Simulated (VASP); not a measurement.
**CrTe2: convergence with the plane-wave cutoff and precision settings**

Aim: find what the plane-wave cutoff and precision settings change for CrTe2, and what they cost. The series runs use LDA. The plane-wave cutoff tried: ENCUT = 160; ENCUT = 200; ENCUT = 240; ENCUT = 270; ENCUT = 310; ENCUT = 350; ENCUT = 430; ENCUT = 530. The precision settings tried: PREC = Low; PREC = Medium; PREC = Normal; PREC = Single; PREC = Accurate; LREAL = Auto; ADDGRID = .TRUE.; LASPH = .FALSE.. The start is a computed cell from the Materials Project.

Calculated with VASP 6.6.1; LDA, spin-polarised from a ferromagnetic start (one magnetic atom a cell); plane waves and PAW (Cr_pv, Te).

## 1. Set-up

It takes space group P-3m1 (No. 164, trigonal). Conventional cell: a = 3.863 Å, b = 3.863 Å, c = 6.200 Å, α = 90.00°, β = 90.00°, γ = 120.00°. Cr has 6 Te at 2.71 Å nearest. Nearest to Te lie 3 Cr at 2.71 Å. Farther neighbours and most contacts between anions are not listed.

## 2. Plane-wave cutoff: ENCUT = 160

The basis grows with ENCUT, and energy and stress both move with it. LDA, the lowest rung, knows the local density alone.

The input, INCAR:

```
SYSTEM = CrTe2
PREC = Accurate
ENCUT = 160
EDIFF = 1E-06
NELM = 100
ISMEAR = -1
SIGMA = 0.05
LREAL = .FALSE.
ALGO = Normal
GGA = CA
NBANDS = 21
ISPIN = 2
MAGMOM = 3 0 0
LASPH = .TRUE.
LMAXMIX = 4
LORBIT = 11
LWAVE = .FALSE.
LCHARG = .FALSE.
KPAR = 4
ISIF = 2
```

The input, POSCAR:

```
CrTe2
1.0
    3.8632595901      0.0000000000      0.0000000000
   -1.9316297951      3.3456809465      0.0000000000
    0.0000000000      0.0000000000      6.1995532122
Cr Te
1 2
Direct
    0.0000000000      0.0000000000      0.5000000000
    0.3333333300      0.6666666700      0.2521245300
    0.6666666700      0.3333333300      0.7478754700
```

The input, KPOINTS:

```
Automatic mesh
0
Gamma
7 7 4
0 0 0
```

Potentials, in the order of the species: Cr_pv and Te (PBE family, release 64).

Run with:

```console
$ mpirun -np 4 vasp_std
```

The program printed:

```text
[banner, memory and clock lines left out]
running    4 mpi-ranks, on    1 nodes
 distrk:  each k-point on    1 cores,    4 groups
 distr:  one band on    1 cores,    1 groups

 POSCAR found type information on POSCAR CrTe
 POSCAR found :  2 types and       3 ions
|                                                                             |
|               ----> ADVICE to this user running VASP <----                  |
|                                                                             |
|     You enforced a specific xc type in the INCAR file but a different       |
|     [... a line on the potential file left out ...]
|     I HOPE YOU KNOW WHAT YOU ARE DOING!                                     |
|                                                                             |

 LDA part: xc-table for (Slater(with rela. corr.)+CA(PZ))
 , standard interpolation
 POSCAR, INCAR and KPOINTS ok, starting setup
 FFT: planning ... GRIDC
 FFT: planning ... GRID_SOFT
 FFT: planning ... GRID
 WAVECAR not read
 entering main loop
       N       E                     dE             d eps       ncg     rms          rms(c)
DAV:   1     0.481489508360E+02    0.48149E+02   -0.70636E+03  2866   0.397E+02
DAV:   2    -0.146573962239E+02   -0.62806E+02   -0.61273E+02  2855   0.131E+02
DAV:   3    -0.164423156550E+02   -0.17849E+01   -0.17758E+01  2820   0.200E+01
DAV:   4    -0.164618458207E+02   -0.19530E-01   -0.19527E-01  2787   0.209E+00
DAV:   5    -0.164622867916E+02   -0.44097E-03   -0.44096E-03  2880   0.295E-01    0.239E+01
DAV:   6    -0.274246355788E+02   -0.10962E+02   -0.18212E+02  2467   0.491E+01    0.357E+01
DAV:   7    -0.119519307755E+02    0.15473E+02   -0.89595E+01  2447   0.461E+01    0.131E+01
DAV:   8    -0.118756540400E+02    0.76277E-01   -0.30313E+00  2598   0.793E+00    0.559E+00
DAV:   9    -0.118945441447E+02   -0.18890E-01   -0.83741E-01  2751   0.412E+00    0.233E+00
DAV:  10    -0.119153066065E+02   -0.20762E-01   -0.11599E-01  2788   0.128E+00    0.108E+00
DAV:  11    -0.119174811780E+02   -0.21746E-02   -0.51105E-03  2728   0.389E-01    0.544E-01
DAV:  12    -0.119185408137E+02   -0.10596E-02   -0.34601E-03  2761   0.276E-01    0.248E-01
DAV:  13    -0.119183144010E+02    0.22641E-03   -0.13384E-03  2658   0.167E-01    0.104E-01
DAV:  14    -0.119183383174E+02   -0.23916E-04   -0.84688E-05  2811   0.434E-02    0.446E-02
DAV:  15    -0.119183402311E+02   -0.19137E-05   -0.29350E-05  2738   0.182E-02    0.101E-02
DAV:  16    -0.119183409546E+02   -0.72352E-06   -0.19760E-06  2115   0.715E-03
   1 F= -.11918341E+02 E0= -.11911776E+02  d E =-.131305E-01  mag=     2.5383
```

Run time: 8.2 s. Hardware: 4 MPI ranks of AMD EPYC 7R43, shared host; peak memory 0.4 GiB.

The logs omit lines about the potential files and the build; timing stands in the text.

Parts of OUTCAR (step 2):

```text
ion  position               nearest neighbor table
   1  0.000  0.000  0.500-   2 2.71   3 2.71   3 2.71   2 2.71   3 2.71   2 2.71
   2  0.333  0.667  0.252-   1 2.71   1 2.71   1 2.71
   3  0.667  0.333  0.748-   1 2.71   1 2.71   1 2.71

  LATTYP: Found a hexagonal cell.
 ALAT       =     3.8632595901
 C/A-ratio  =     1.6047467346

 Subroutine GETGRP returns: Found 12 space group operations
 (whereof 12 operations were pure point group operations)

The static configuration has the point symmetry D_3d.

 Found     28 irreducible k-points:

   k-points           NKPTS =     28   k-points in BZ     NKDIM =     28   number of bands    NBANDS=     21

   dimension x,y,z NGX =    16 NGY =   16 NGZ =   28
   dimension x,y,z NGXF=    32 NGYF=   32 NGZF=   56

   ENCUT  =  160.0 eV  11.76 Ry    3.43 a.u.   3.98  3.98  6.39*2*pi/ulx,y,z

   NELECT =      24.0000    total number of electrons

 k-points in reciprocal lattice and weights: Automatic mesh
   0.00000000  0.00000000  0.00000000       0.005
   0.14285714 -0.00000000  0.00000000       0.031
   0.28571429  0.00000000  0.00000000       0.031
   0.42857143  0.00000000  0.00000000       0.031
   0.14285714  0.14285714  0.00000000       0.031
   0.28571429  0.14285714  0.00000000       0.061
   0.42857143  0.14285714  0.00000000       0.031
   0.28571429  0.28571429  0.00000000       0.031
   0.00000000  0.00000000  0.25000000       0.010
[...]
0.42857143  0.14285714  0.50000000       0.031
   0.28571429  0.28571429  0.50000000       0.031

 average (electrostatic) potential at core
       1 -71.8523       2 -88.0137       3 -88.0137

 E-fermi :   5.7127

 spin component 1
 k-point     1 :       0.0000    0.0000    0.0000
  band No.  band energies     occupation
    ...
      7       3.2922      1.00000
      8       3.2922      1.00000
      9       4.4211      1.00000
     10       4.4211      1.00000
     11       4.8063      1.00000
     12       6.7926      0.00000
     13       6.7926      0.00000
     14       7.1055      0.00000
     15       8.1052      0.00000
     16       8.1052      0.00000
    ...

 k-point     2 :       0.1429   -0.0000    0.0000
  band No.  band energies     occupation
    ...
      7       3.0997      1.00000
      8       3.3536      1.00000
      9       4.2251      1.00000
     10       4.3891      1.00000
     11       4.7296      1.00000
     12       5.8036      0.13969
     13       6.4497      0.00000
     14       6.6155      0.00000
     15       7.8196      0.00000
     16       8.1099      0.00000
    ...

 k-point     3 :       0.2857    0.0000    0.0000
  band No.  band energies     occupation
    ...
     10       4.2729      1.00000
     11       4.6570      1.00000
     12       5.0068      1.00000
     13       5.5678      0.94776
     14       5.6870      0.62609
     15       7.7047      0.00000
     16       8.1776      0.00000
     17      10.8696      0.00000
     18      12.2264      0.00000
     19      12.4277      0.00000
    ...

 k-point     4 :       0.4286    0.0000    0.0000
  band No.  band energies     occupation
    ...
     10       3.8287      1.00000
     11       4.3470      1.00000
     12       4.8062      1.00000
     13       4.9446      1.00000
     14       5.2274      0.99994
     15       7.2119      0.00000
     16       8.2302      0.00000
     17      10.6443      0.00000
     18      11.5290      0.00000
     19      11.8680      0.00000
    ...

 k-point     5 :       0.1429    0.1429    0.0000
  band No.  band energies     occupation
    ...
      9       3.3860      1.00000
     10       4.1022      1.00000
     11       4.7330      1.00000
     12       5.2419      0.99992
     13       5.2683      0.99986
     14       6.6459      0.00000
     15       7.2420      0.00000
     16       8.0271      0.00000
     17      11.8825      0.00000
     18      12.5215      0.00000
    ...

 k-point     6 :       0.2857    0.1429    0.0000
  band No.  band energies     occupation
    ...
      9       3.2224      1.00000
     10       3.7254      1.00000
     11       4.2862      1.00000
     12       4.7820      1.00000
     13       4.9442      1.00000
     14       5.8535      0.05654
     15       6.9582      0.00000
     16       7.6336      0.00000
     17      10.8340      0.00000
     18      12.0276      0.00000
    ...

  Total      -66.0612447    -66.0612447    -65.6939105      0.0000000      0.0000000      0.0000000
  in kB    -1320.8652904  -1320.8652904  -1313.5206074      0.0000000      0.0000000      0.0000000
  external PRESSURE =   -1318.4170627 kB  Pullay stress =       0.0000000 kB

  energy-cutoff  :      160.00
  volume of cell :       80.13
      direct lattice vectors                 reciprocal lattice vectors
     3.863259590  0.000000000  0.000000000     0.258848772  0.149446408  0.000000000
    -1.931629795  3.345680946  0.000000000     0.000000000  0.298892816  0.000000000
     0.000000000  0.000000000  6.199553212     0.000000000  0.000000000  0.161301946

 POSITION                                       TOTAL-FORCE (eV/Angst)
 -----------------------------------------------------------------------------------
      0.00000      0.00000      3.09978         0.000000      0.000000     -0.000000
     -0.00000      2.23045      1.56306        -0.000000     -0.000000      0.707264
      1.93163      1.11523      4.63649         0.000000      0.000000     -0.707264
 -----------------------------------------------------------------------------------
    total drift:                               -0.000000     -0.000000      0.000000

  FREE ENERGIE OF THE ION-ELECTRON SYSTEM (eV)
  ---------------------------------------------------
  free  energy   TOTEN  =       -11.9183409546 eV

  energy  without entropy=      -11.9052104303  energy(sigma->0) =      -11.91177569

 total charge
# of ion       s       p       d       tot
------------------------------------------
    1        0.291   6.526   4.585  11.402
    2        1.404   1.971   0.036   3.410
    3        1.404   1.971   0.036   3.410
--------------------------------------------------
tot          3.099  10.468   4.656  18.223

 magnetization (x)
# of ion       s       p       d       tot
------------------------------------------
    1        0.053   0.016   2.831   2.901
    2       -0.001  -0.139   0.006  -0.135
    3       -0.001  -0.139   0.006  -0.135
--------------------------------------------------
tot          0.051  -0.263   2.843   2.631

[... 6 further parts left out ...]
```

The cell holds one magnetic atom, so no antiferromagnetic order fits into it. The k-mesh is coarse for a metal. The PAW data sets were made with PBE, though LDA sets exist; this is a small mismatch.

This step gave:

| Item | Value |
| --- | --- |
| SCF cycles | 16 |
| electrons | 24 |
| bands | 21 |
| irreducible k-points | 28 |
| symmetry operations | 12 |
| free energy (TOTEN) | -11.92 eV |
| energy at zero smearing | -11.91 eV |
| Fermi energy | 5.713 eV |
| pressure | -131.8 GPa |
| moment of the cell, from the last line of the log | 2.538 μB |
| metallic | yes |

Spin moment in the PAW sphere by atom:

| atom | spin moment in the PAW sphere (μB) |
| --- | --- |
| Cr1 | 2.90 |
| Te2 | -0.14 |
| Te3 | -0.14 |

The series starts at -3.9706 eV an atom and -131.84 GPa, after 16 cycles in 8.2 s.

## 3. Plane-wave cutoff: ENCUT = 200

INCAR: that of step 2 with these lines changed.

```diff
@@ -2,3 +2,3 @@
 PREC = Accurate
-ENCUT = 160
+ENCUT = 200
 EDIFF = 1E-06
```

POSCAR is that of step 2.

KPOINTS is that of step 2.

Run with:

```console
$ mpirun -np 4 vasp_std
```

The program printed:

```text
[banner, memory and clock lines left out]
running    4 mpi-ranks, on    1 nodes
[...]
[... a notice as in an earlier step ...]

 LDA part: xc-table for (Slater(with rela. corr.)+CA(PZ))
 , standard interpolation
 POSCAR, INCAR and KPOINTS ok, starting setup
[...]
entering main loop
       N       E                     dE             d eps       ncg     rms          rms(c)
DAV:   1     0.607340663161E+02    0.60734E+02   -0.77840E+03  2808   0.482E+02
DAV:   2    -0.168017851536E+02   -0.77536E+02   -0.75529E+02  2788   0.154E+02
DAV:   3    -0.194193058987E+02   -0.26175E+01   -0.26012E+01  2772   0.273E+01
DAV:   4    -0.194567783078E+02   -0.37472E-01   -0.37465E-01  2887   0.318E+00
[...]
DAV:  14    -0.173899319653E+02   -0.21131E-04   -0.52531E-05  2894   0.384E-02    0.304E-02
DAV:  15    -0.173899334760E+02   -0.15107E-05   -0.82117E-06  2740   0.123E-02    0.119E-02
DAV:  16    -0.173899337659E+02   -0.28988E-06   -0.73448E-07  1601   0.412E-03
   1 F= -.17389934E+02 E0= -.17382950E+02  d E =-.139678E-01  mag=     2.4661
```

It took 9.2 s on 4 MPI ranks; peak memory 0.41 GiB.

OUTCAR, selected parts (step 3):

```text
  Total      -18.6216845    -18.6216845    -18.2337732      0.0000000      0.0000000      0.0000000
  in kB     -372.3323239   -372.3323239   -364.5762088      0.0000000      0.0000000      0.0000000
  external PRESSURE =    -369.7469522 kB  Pullay stress =       0.0000000 kB

 POSITION                                       TOTAL-FORCE (eV/Angst)
 -----------------------------------------------------------------------------------
      0.00000      0.00000      3.09978         0.000000      0.000000      0.000000
     -0.00000      2.23045      1.56306        -0.000000      0.000000      0.408702
      1.93163      1.11523      4.63649         0.000000      0.000000     -0.408702
 -----------------------------------------------------------------------------------
    total drift:                                0.000000      0.000000      0.000000

  FREE ENERGIE OF THE ION-ELECTRON SYSTEM (eV)
  ---------------------------------------------------
  free  energy   TOTEN  =       -17.3899337659 eV

  energy  without entropy=      -17.3759660046  energy(sigma->0) =      -17.38294989

 magnetization (x)
# of ion       s       p       d       tot
------------------------------------------
    1        0.031   0.017   2.675   2.724
    2       -0.002  -0.142   0.006  -0.137
    3       -0.002  -0.142   0.006  -0.137
--------------------------------------------------
tot          0.028  -0.266   2.688   2.449

[... 1 part as in an earlier step ...]

[... 2 further parts left out ...]
[key lines of the parts left out:]
E-fermi :   5.8224
```

Against the run before the energy moves by -1823.72 meV an atom and the pressure by +94.87 GPa, after 16 cycles in 9.2 s.

## 4. Plane-wave cutoff: ENCUT = 240

INCAR: that of step 3 with these lines changed.

```diff
@@ -2,3 +2,3 @@
 PREC = Accurate
-ENCUT = 200
+ENCUT = 240
 EDIFF = 1E-06
```

POSCAR is that of step 3.

KPOINTS is that of step 3.

Run with:

```console
$ mpirun -np 4 vasp_std
```

The program printed:

```text
[... set-up lines as in an earlier step ...]
 entering main loop
       N       E                     dE             d eps       ncg     rms          rms(c)
DAV:   1     0.770205172850E+02    0.77021E+02   -0.83894E+03  2800   0.558E+02
DAV:   2    -0.161530253883E+02   -0.93174E+02   -0.90508E+02  2654   0.176E+02
DAV:   3    -0.197874148856E+02   -0.36344E+01   -0.36121E+01  2842   0.348E+01
DAV:   4    -0.198473671029E+02   -0.59952E-01   -0.59937E-01  3014   0.433E+00
[...]
DAV:  14    -0.181991684126E+02   -0.23772E-04   -0.48450E-05  2849   0.363E-02    0.359E-02
DAV:  15    -0.181991704326E+02   -0.20201E-05   -0.69463E-06  2571   0.117E-02    0.137E-02
DAV:  16    -0.181991706227E+02   -0.19004E-06   -0.77398E-07  1486   0.499E-03
   1 F= -.18199171E+02 E0= -.18191985E+02  d E =-.143717E-01  mag=     2.4475
```

Wall time 13 s (4 MPI ranks); peak memory 0.47 GiB.

Parts of OUTCAR (step 4):

```text
  Total       -6.2890146     -6.2890146     -5.9201874      0.0000000      0.0000000     -0.0000000
  in kB     -125.7460589   -125.7460589   -118.3715221      0.0000000      0.0000000     -0.0000000
  external PRESSURE =    -123.2878799 kB  Pullay stress =       0.0000000 kB

 POSITION                                       TOTAL-FORCE (eV/Angst)
 -----------------------------------------------------------------------------------
      0.00000      0.00000      3.09978         0.000000      0.000000      0.000000
     -0.00000      2.23045      1.56306        -0.000000     -0.000000      0.378618
      1.93163      1.11523      4.63649         0.000000      0.000000     -0.378618
 -----------------------------------------------------------------------------------
    total drift:                               -0.000000     -0.000000      0.000000

  FREE ENERGIE OF THE ION-ELECTRON SYSTEM (eV)
  ---------------------------------------------------
  free  energy   TOTEN  =       -18.1991706227 eV

  energy  without entropy=      -18.1847989449  energy(sigma->0) =      -18.19198478

 magnetization (x)
# of ion       s       p       d       tot
------------------------------------------
    1        0.032   0.018   2.611   2.661
    2       -0.002  -0.141   0.006  -0.137
    3       -0.002  -0.141   0.006  -0.137
--------------------------------------------------
tot          0.028  -0.265   2.624   2.387

[... 1 part as in an earlier step ...]

[... 2 further parts left out ...]
[key lines of the parts left out:]
E-fermi :   5.8561
```

Against the run before the energy moves by -269.68 meV an atom and the pressure by +24.65 GPa, after 16 cycles in 13 s.

## 5. Plane-wave cutoff: ENCUT = 270

INCAR: that of step 4 with these lines changed.

```diff
@@ -2,3 +2,3 @@
 PREC = Accurate
-ENCUT = 240
+ENCUT = 270
 EDIFF = 1E-06
```

POSCAR is that of step 4.

KPOINTS is that of step 4.

Run with:

```console
$ mpirun -np 4 vasp_std
```

The program printed:

```text
[... set-up lines as in an earlier step ...]
 entering main loop
       N       E                     dE             d eps       ncg     rms          rms(c)
DAV:   1     0.861602229964E+02    0.86160E+02   -0.87850E+03  2800   0.612E+02
DAV:   2    -0.153927710176E+02   -0.10155E+03   -0.98429E+02  2657   0.187E+02
DAV:   3    -0.198002002296E+02   -0.44074E+01   -0.43659E+01  2860   0.395E+01
DAV:   4    -0.198772771585E+02   -0.77077E-01   -0.77059E-01  3135   0.509E+00
[...]
DAV:  14    -0.182895138133E+02   -0.21644E-04   -0.48620E-05  2881   0.365E-02    0.373E-02
DAV:  15    -0.182895160092E+02   -0.21958E-05   -0.70223E-06  2596   0.120E-02    0.142E-02
DAV:  16    -0.182895158976E+02    0.11152E-06   -0.88464E-07  1431   0.570E-03
   1 F= -.18289516E+02 E0= -.18282276E+02  d E =-.144790E-01  mag=     2.4425
```

Run time: 23 s. Hardware: 4 MPI ranks; peak memory 0.5 GiB.

Parts of OUTCAR (step 5):

```text
  Total       -3.8101080     -3.8101080     -3.4412121      0.0000000     -0.0000000      0.0000000
  in kB      -76.1814206    -76.1814206    -68.8055092      0.0000000     -0.0000000      0.0000000
  external PRESSURE =     -73.7227835 kB  Pullay stress =       0.0000000 kB

 POSITION                                       TOTAL-FORCE (eV/Angst)
 -----------------------------------------------------------------------------------
      0.00000      0.00000      3.09978         0.000000      0.000000      0.000000
     -0.00000      2.23045      1.56306        -0.000000     -0.000000      0.376429
      1.93163      1.11523      4.63649         0.000000      0.000000     -0.376429
 -----------------------------------------------------------------------------------
    total drift:                               -0.000000     -0.000000      0.000000

  FREE ENERGIE OF THE ION-ELECTRON SYSTEM (eV)
  ---------------------------------------------------
  free  energy   TOTEN  =       -18.2895158976 eV

  energy  without entropy=      -18.2750369159  energy(sigma->0) =      -18.28227641

 magnetization (x)
# of ion       s       p       d       tot
------------------------------------------
    1        0.031   0.018   2.595   2.644
    2       -0.002  -0.141   0.006  -0.137
    3       -0.002  -0.141   0.006  -0.137
--------------------------------------------------
tot          0.027  -0.264   2.608   2.371

[... 1 part as in an earlier step ...]

[... 2 further parts left out ...]
[key lines of the parts left out:]
E-fermi :   5.8645
```

Against the run before the energy moves by -30.10 meV an atom and the pressure by +4.96 GPa, after 16 cycles in 23 s.

(Part 1 of 3 ends here.)

[Lines on the potential files, build, host, timing and source positions are cut from VASP's logs without a mark.]

[Logs are printed without paths, hosts, clocks, repeated set-up lines and the standing remarks that a program may print on its own settings, such as how far it seeks lower states.]

[Hosts, paths, dates, database ids (printed as entryN), source tags and the programs' standing remarks are cut or masked in the printed files.]

[A measured line is paired with the nearest computed mode of its activity, which favours agreement.]

[In band tables of VASP the shares of atoms and orbitals are scaled to a sum of 1 inside the atoms' spheres.]
